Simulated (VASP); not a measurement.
Consider the following.

```yaml
crystal:
  lattice:
    - [0.00000, 2.58334, 2.58334]
    - [2.58334, 0.00000, 2.58334]
    - [2.58334, 2.58334, 0.00000]
  atoms:
    - { symbol: Be, position: [0.00000, 0.00000, 0.00000] }
    - { symbol: Se, position: [0.25000, 0.25000, 0.25000] }
```

The numbers are results of r2SCAN meta-GGA with spin-orbit coupling, VASP's PBE PAW potentials (set 64) (plane waves; VASP), not measurements. Run with 400 eV cut-off, 8×8×8 Γ-centred mesh, Gaussian smearing of 0.050 eV, potentials Be Se.

Question: Give the energies of bands 3 to 15 at the high-symmetry points, in eV from the valence-band maximum.

Answer: 
| band | Γ | X | U | L | W |
|---|---|---|---|---|---|
| 3 | -0.43 | -5.32 | -4.94 | -5.93 | -4.72 |
| 4 | -0.43 | -5.32 | -4.84 | -5.93 | -4.56 |
| 5 | 0.00 | -2.91 | -4.24 | -1.34 | -4.08 |
| 6 | 0.00 | -2.91 | -4.12 | -1.34 | -3.88 |
| 7 | 0.00 | -2.72 | -2.36 | -1.10 | -3.42 |
| 8 | 0.00 | -2.72 | -2.36 | -1.10 | -3.40 |
| 9 | 4.88 | 2.99 | 4.12 | 4.76 | 6.47 |
| 10 | 4.88 | 2.99 | 4.13 | 4.76 | 6.47 |
| 11 | 5.44 | 4.54 | 7.22 | 6.40 | 7.76 |
| 12 | 5.44 | 4.54 | 7.27 | 6.40 | 7.76 |
| 13 | 5.46 | 12.42 | 10.32 | 6.42 | 7.88 |
| 14 | 5.46 | 12.42 | 10.33 | 6.42 | 7.89 |
| 15 | 5.46 | 12.58 | 10.75 | 10.62 | 8.38 |

The gap is indirect, 2.99 eV, from the valence maximum at Γ to the conduction minimum at X.

Measured: gap 4.00 eV (computed value off by -1.01 eV), as given by Das et al., (2018), arXiv:1807.05623.

The compound is BeSe in the zinc blende structure. It was relaxed first.
